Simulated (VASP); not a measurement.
# CaZn (Pm-3m) in VASP: single point with PBEsol

Aim: the single point of CaZn with PBEsol.

All numbers are computed with VASP 6.6.1; they aren't measurements. Logs are shortened: lines on timing, memory, paths and dates and some standing lists are left out, and cuts for length are marked.

### 1 The cell of the first run

Symmetry: Pm-3m, No. 221, cubic system. The conventional cell has a = 3.834 Å, b = 3.834 Å, c = 3.834 Å, α = 90.00°, β = 90.00°, γ = 90.00°. Within 4.4 Å of Ca (site symmetry m-3m) lie 8 Zn at 3.32 Å and 6 Ca at 3.83 Å. Zn (site symmetry m-3m) has 8 Ca at 3.32 Å and 6 Zn at 3.83 Å within 4.4 Å.

### 2 Single point, PBEsol (Mg replaced by Zn, lengths x 0.964, strained)

The input, INCAR:

```
PREC     = Accurate       # precision mode
ENCUT    = 520            # plane-wave cutoff, eV
EDIFF    = 1E-6           # SCF threshold, eV
ISMEAR   = 0              # smearing method
SIGMA    = 0.1            # smearing width, eV
LREAL    = F              # projectors in reciprocal space
LASPH    = T              # aspherical terms in the spheres
NELM     = 60             # most SCF steps
ALGO     = Normal         # electronic algorithm
ISIF     = 2              # what is computed and relaxed
LWAVE    = F              # write WAVECAR
LCHARG   = F              # write CHGCAR
GGA      = PS             # functional
NBANDS   = 18             # bands
```

The input, KPOINTS:

```
Automatic mesh
0
Gamma
  12 12 12
```

The input, POSCAR:

```
CaZn
1.0
    3.8344041651      0.0000000000      0.0000000000
    0.0000000000      3.8344041651      0.0000000000
    0.0000000000      0.0000000000      3.8344041651
Ca Zn
1 1
Direct
    0.0000000000      0.0000000000      0.0000000000
    0.5000000000      0.5000000000      0.5000000000
```

Potentials or basis: VASP PAW PBE potentials, release 64 (Ca_sv, Zn).

Started as:

```sh
cat potpaw_PBE.64/Ca_sv/POTCAR potpaw_PBE.64/Zn/POTCAR > POTCAR
mpirun -np 1 vasp_std > vasp.out
```

OUTCAR:

```text
PREC = Accurate
   ENCUT = 520
   EDIFF = 1E-6
   ISMEAR = 0
   LREAL = F
   LASPH = T
   NELM = 60
   ISIF = 2
   GGA = PS

 ion  position               nearest neighbor table
   1  0.000  0.000  0.000-
   2  0.500  0.500  0.500-

  LATTYP: Found a simple cubic cell.
 ALAT       =     3.8344041651

  Lattice vectors:

 A1 = (   3.8344041651,   0.0000000000,   0.0000000000)
 A2 = (   0.0000000000,   3.8344041651,   0.0000000000)
 A3 = (   0.0000000000,   0.0000000000,   3.8344041651)

Analysis of symmetry for initial positions (statically):
=====================================================================
 Subroutine PRICEL returns:
 Original cell was already a primitive cell.

 Routine SETGRP: Setting up the symmetry group for a
 simple cubic supercell.

 Subroutine GETGRP returns: Found 48 space group operations
 (whereof 48 operations were pure point group operations)
 out of a pool of 48 trial point group operations.

The static configuration has the point symmetry O_h .

Analysis of symmetry for dynamics (positions and initial velocities):
=====================================================================
 Subroutine PRICEL returns:
 Original cell was already a primitive cell.

 Routine SETGRP: Setting up the symmetry group for a
 simple cubic supercell.

 Subroutine GETGRP returns: Found 48 space group operations
 (whereof 48 operations were pure point group operations)
 out of a pool of 48 trial point group operations.

The dynamic configuration has the point symmetry O_h .

 Subroutine INISYM returns: Found 48 space group operations
 (whereof 48 operations are pure point group operations),
 and found     1 'primitive' translations

----------------------------------------------------------------------------------------

                                     Primitive cell

  volume of cell :      56.3759

  direct lattice vectors                    reciprocal lattice vectors
     3.834404165  0.000000000  0.000000000     0.260796712  0.000000000  0.000000000
     0.000000000  3.834404165  0.000000000     0.000000000  0.260796712  0.000000000
     0.000000000  0.000000000  3.834404165     0.000000000  0.000000000  0.260796712

  length of vectors
     3.834404165  3.834404165  3.834404165     0.260796712  0.260796712  0.260796712

  position of ions in fractional coordinates (direct lattice)
     0.000000000  0.000000000  0.000000000
     0.500000000  0.500000000  0.500000000

  ion indices of the primitive-cell ions
   primitive index   ion index
                 1           1
                 2           2

----------------------------------------------------------------------------------------

 KPOINTS: Automatic mesh

Automatic generation of k-mesh.
 Grid dimensions read from file:
 generate k-points for:   12   12   12

 Generating k-lattice:

  Cartesian coordinates                     Fractional coordinates (reciprocal lattice)
     0.021733059  0.000000000  0.000000000     0.083333333  0.000000000  0.000000000
     0.000000000  0.021733059  0.000000000     0.000000000  0.083333333  0.000000000
     0.000000000  0.000000000  0.021733059     0.000000000  0.000000000  0.083333333

  Length of vectors
     0.021733059  0.021733059  0.021733059

  Shift w.r.t. Gamma in fractional coordinates (k-lattice)
     0.000000000  0.000000000  0.000000000

 Subroutine IBZKPT returns following result:
 ===========================================

 Found     84 irreducible k-points:

 Following reciprocal coordinates:
            Coordinates               Weight
  0.000000  0.000000  0.000000      1.000000
  0.083333  0.000000  0.000000      6.000000
  0.166667  0.000000  0.000000      6.000000
  0.250000  0.000000  0.000000      6.000000
  0.333333  0.000000  0.000000      6.000000
  0.416667  0.000000  0.000000      6.000000
[... 16 lines left out ...]
  0.333333  0.333333  0.000000     12.000000
  0.416667  0.333333  0.000000     24.000000
 [... further k-points ...]
   k-points           NKPTS =     84   k-points in BZ     NKDIM =     84   number of bands    NBANDS=     18
   number of dos      NEDOS =    301   number of ions     NIONS =      2
   total plane-waves  NPLWV =  27000
   dimension x,y,z NGX =    30 NGY =   30 NGZ =   30
   dimension x,y,z NGXF=    60 NGYF=   60 NGZF=   60
   ions per type =               1   1
   NGX,Y,Z   is equivalent  to a cutoff of  13.01, 13.01, 13.01 a.u.
   NGXF,Y,Z  is equivalent  to a cutoff of  26.01, 26.01, 26.01 a.u.
 SYSTEM =  unknown system
   PREC   = accura    normal or accurate (medium, high low for compatibility)
   ISTART =      0    job   : 0-new  1-cont  2-samecut
   ICHARG =      2    charge: 1-file 2-atom 10-const
   ISPIN  =      1    spin polarized calculation?
   LNONCOLLINEAR =      F non collinear calculations
   LSORBIT =      F    spin-orbit coupling
   LASPH  =      T    aspherical Exc in radial PAW
   ENCUT  =  520.0 eV  38.22 Ry    6.18 a.u.   7.13  7.13  7.13*2*pi/ulx,y,z
   NELM   =     60;   NELMIN=  2; NELMDL= -5     # of ELM steps
   EDIFF  = 0.1E-05   stopping-criterion for ELM
   LREAL  =      F    real-space projection
   EDIFFG = 0.1E-04   stopping-criterion for IOM
   NSW    =      0    number of steps for IOM
   IBRION =     -1    ionic relax: 0-MD 1-quasi-New 2-CG
   NFREE  =      0    steps in history (QN), initial steepest desc. (CG)
   ISIF   =      2    stress and relaxation
   ISYM   =      2    0-nonsym 1-usesym 2-fastsym
   POTIM  = 0.5000    time-step for ionic-motion
   TEBEG  =    0.0;   TEEND  =   0.0 temperature during run
   PSTRESS=    0.0 pullay stress
   NELECT =      22.0000    total number of electrons
   NUPDOWN=      -1.0000    fix difference up-down
   EMIN   =  10.00;   EMAX   =-10.00  energy-range for DOS
   EFERMI =   0.00;   METHOD = LEGACY
   ISMEAR =     0;   SIGMA  =   0.10  broadening in eV -4-tet -1-fermi 0-gaus
   EFERMI_NEDOS =   21; number of points for ismear=-14 and -15
   IALGO  =     38    algorithm
   IMIX   =      4    mixing-type and parameters
     AMIX     =   0.40;   BMIX     =  1.00
     AMIX_MAG =   1.60;   BMIX_MAG =  1.00
  volume/ion in A,a.u.               =      28.19       190.22
  Fermi-wavevector in a.u.,A,eV,Ry     =   1.196330  2.260737 19.472748  1.431207
  Thomas-Fermi vector in A             =   2.332274
   LORBIT       =      0    0 simple, 1 ext, 2 COOP (PROOUT), +10 PAW based schemes
   GGA     = PS    functional components
   LHFCALC =     F    Hartree Fock is set to
   AEXX    =    0.0000 exact exchange contribution
   IVDW    =     0    specifies the selected vdW correction
   LEPSILON=     F    determine dielectric tensor
   LRPA    =     F    only Hartree local field effects (RPA)
 non-spin polarized calculation
 Gauss-broadening in eV      SIGMA  =   0.10
  energy-cutoff  :      520.00
  volume of cell :       56.38
 maximum number of plane-waves:      1568
 NGX is ok and might be reduce to    30
   NGX = 15   NGY = 15   NGZ = 15

 number of electron      21.9999988 magnetization

 Free energy of the ion-electron system (eV)
  ---------------------------------------------------
  ext. energy  EPLUGINS =         0.00000000
  ---------------------------------------------------
  free energy    TOTEN  =        -3.99334449 eV

  energy without entropy =       -3.98641047  energy(sigma->0) =       -3.98987748

 E-fermi :   1.8228     XC(G=0):  -9.0173

 val. band max:        1.7472382895   @ k =   0.2500   0.0833   0.0833
 cond. band min:       1.8442509326   @ k =   0.2500   0.1667   0.0000
 fundamental gap:      0.0970126431
 Fermi energy:         1.8228286247

 k-point     1 :       0.0000    0.0000    0.0000
  band No.  band energies     occupation
      1     -39.4813      2.00000
      2     -20.5158      2.00000
      3     -20.5158      2.00000
      4     -20.5158      2.00000
      5      -5.0813      2.00000
      6      -5.0813      2.00000
[... 10 lines left out ...]
     17       5.9916      0.00000
     18       5.9916      0.00000

 k-point     2 :       0.0833    0.0000    0.0000
  band No.  band energies     occupation
      1     -39.4809      2.00000
      2     -20.5225      2.00000
      3     -20.5152      2.00000
      4     -20.5152      2.00000
      5      -5.0799      2.00000
      6      -5.0749      2.00000
[... 10 lines left out ...]
     17       6.4881      0.00000
     18       6.4881      0.00000

 k-point     3 :       0.1667    0.0000    0.0000
  band No.  band energies     occupation
      1     -39.4797      2.00000
      2     -20.5409      2.00000
      3     -20.5137      2.00000
      4     -20.5137      2.00000
      5      -5.0760      2.00000
      6      -5.0582      2.00000
[... 10 lines left out ...]
     17       7.1170      0.00000
     18       7.1170      0.00000

 k-point     4 :       0.2500    0.0000    0.0000
  band No.  band energies     occupation
      1     -39.4781      2.00000
      2     -20.5658      2.00000
      3     -20.5116      2.00000
      4     -20.5116      2.00000
      5      -5.0706      2.00000
      6      -5.0368      2.00000
[... 10 lines left out ...]
     17       7.8097      0.00000
     18       7.8097      0.00000

 k-point     5 :       0.3333    0.0000    0.0000
  band No.  band energies     occupation
      1     -39.4766      2.00000
      2     -20.5906      2.00000
      3     -20.5095      2.00000
      4     -20.5095      2.00000
      5      -5.0653      2.00000
      6      -5.0166      2.00000
[... 10 lines left out ...]
     17       8.5663      0.00000
     18       8.5663      0.00000

 k-point     6 :       0.4167    0.0000    0.0000
  band No.  band energies     occupation
      1     -39.4754      2.00000
      2     -20.6086      2.00000
      3     -20.5079      2.00000
      4     -20.5079      2.00000
      5      -5.0614      2.00000
      6      -5.0077      2.00000
[... 307 lines left out ...]
 k-point    21 :       0.4167    0.2500    0.0000
  band No.  band energies     occupation
      1     -39.4723      2.00000
      2     -20.6018      2.00000
      3     -20.5553      2.00000
      4     -20.5036      2.00000
      5      -5.0505      2.00000
      6      -5.0427      2.00000
[... 10 lines left out ...]
     17       7.1043      0.00000
     18       8.5132      0.00000

 k-point    22 :       0.5000    0.2500    0.0000
  band No.  band energies     occupation
      1     -39.4719      2.00000
      2     -20.6082      2.00000
      3     -20.5545      2.00000
      4     -20.5030      2.00000
      5      -5.0540      2.00000
      6      -5.0417      2.00000
[... 10 lines left out ...]
     17       7.3671      0.00000
     18       8.1090      0.00000

 k-point    23 :       0.3333    0.3333    0.0000
  band No.  band energies     occupation
      1     -39.4719      2.00000
      2     -20.5822      2.00000
      3     -20.5799      2.00000
      4     -20.5030      2.00000
      5      -5.0582      2.00000
      6      -5.0414      2.00000
[... 10 lines left out ...]
     17       6.6893      0.00000
     18       8.4807      0.00000

 k-point    24 :       0.4167    0.3333    0.0000
  band No.  band energies     occupation
      1     -39.4708      2.00000
      2     -20.5984      2.00000
      3     -20.5787      2.00000
      4     -20.5014      2.00000
      5      -5.0704      2.00000
      6      -5.0390      2.00000
[... 10 lines left out ...]
     17       6.8622      0.00000
     18       7.9113      0.00000

 [... further k-points ...]
[... 5 lines left out ...]
  --------------------------------------------------------------------------------------
  -------------------------------------------------------------------------------------
  Total       -1.5882733     -1.5882733     -1.5882733      0.0000000      0.0000000      0.0000000
  in kB      -45.1379846    -45.1379846    -45.1379846      0.0000000      0.0000000      0.0000000
  external PRESSURE =     -45.1379846 kB  Pullay stress =       0.0000000 kB

 VOLUME and BASIS-vectors are now :
 -----------------------------------------------------------------------------
  energy-cutoff  :      520.00
  volume of cell :       56.38
      direct lattice vectors                 reciprocal lattice vectors
     3.834404165  0.000000000  0.000000000     0.260796712  0.000000000  0.000000000
     0.000000000  3.834404165  0.000000000     0.000000000  0.260796712  0.000000000
     0.000000000  0.000000000  3.834404165     0.000000000  0.000000000  0.260796712

 POSITION                                       TOTAL-FORCE (eV/Angst)
 -----------------------------------------------------------------------------------
      0.00000      0.00000      0.00000         0.000000      0.000000      0.000000
      1.91720      1.91720      1.91720         0.000000      0.000000      0.000000
 -----------------------------------------------------------------------------------
    total drift:                                0.000000      0.000000      0.000000

  FREE ENERGIE OF THE ION-ELECTRON SYSTEM (eV)
  ---------------------------------------------------
  free  energy   TOTEN  =        -3.9933444859 eV

  energy  without entropy=       -3.9864104746  energy(sigma->0) =       -3.98987748
```

Wall time 1.8 min (1 thread of Intel Xeon 8259CL, shared host); peak memory 0.24 GiB.

Results:

```yaml
Free_energy: -3.9933 eV
Pressure: -4.5 GPa
Band_gap_on_the_k_mesh: zero (bands 11 and 12 overlap by 1.89 eV)
```

Levels at points of the mesh, in eV from the Fermi level:
| k point | band 9 | band 10 | band 11 | band 12 | band 13 | band 14 |
| --- | --- | --- | --- | --- | --- | --- |
| (0.00, 0.00, 0.00) | -6.80 | -6.04 | 1.42 | 1.42 | 4.01 | 4.01 |
| (0.50, 0.00, 0.00) | -6.80 | -4.01 | -2.46 | 1.89 | 2.29 | 2.29 |
| (0.50, 0.50, 0.00) | -6.73 | -3.09 | -0.31 | -0.31 | 1.02 | 3.32 |
| (0.50, 0.50, 0.50) | -6.73 | -0.90 | -0.46 | -0.46 | -0.46 | 3.94 |

Caveat: the cell differs from its parent crystal (Mg replaced by Zn, lengths x 0.964, strained); the cell stands under tension; the PAW data sets were made with another functional, which shifts forces and pressure a little.
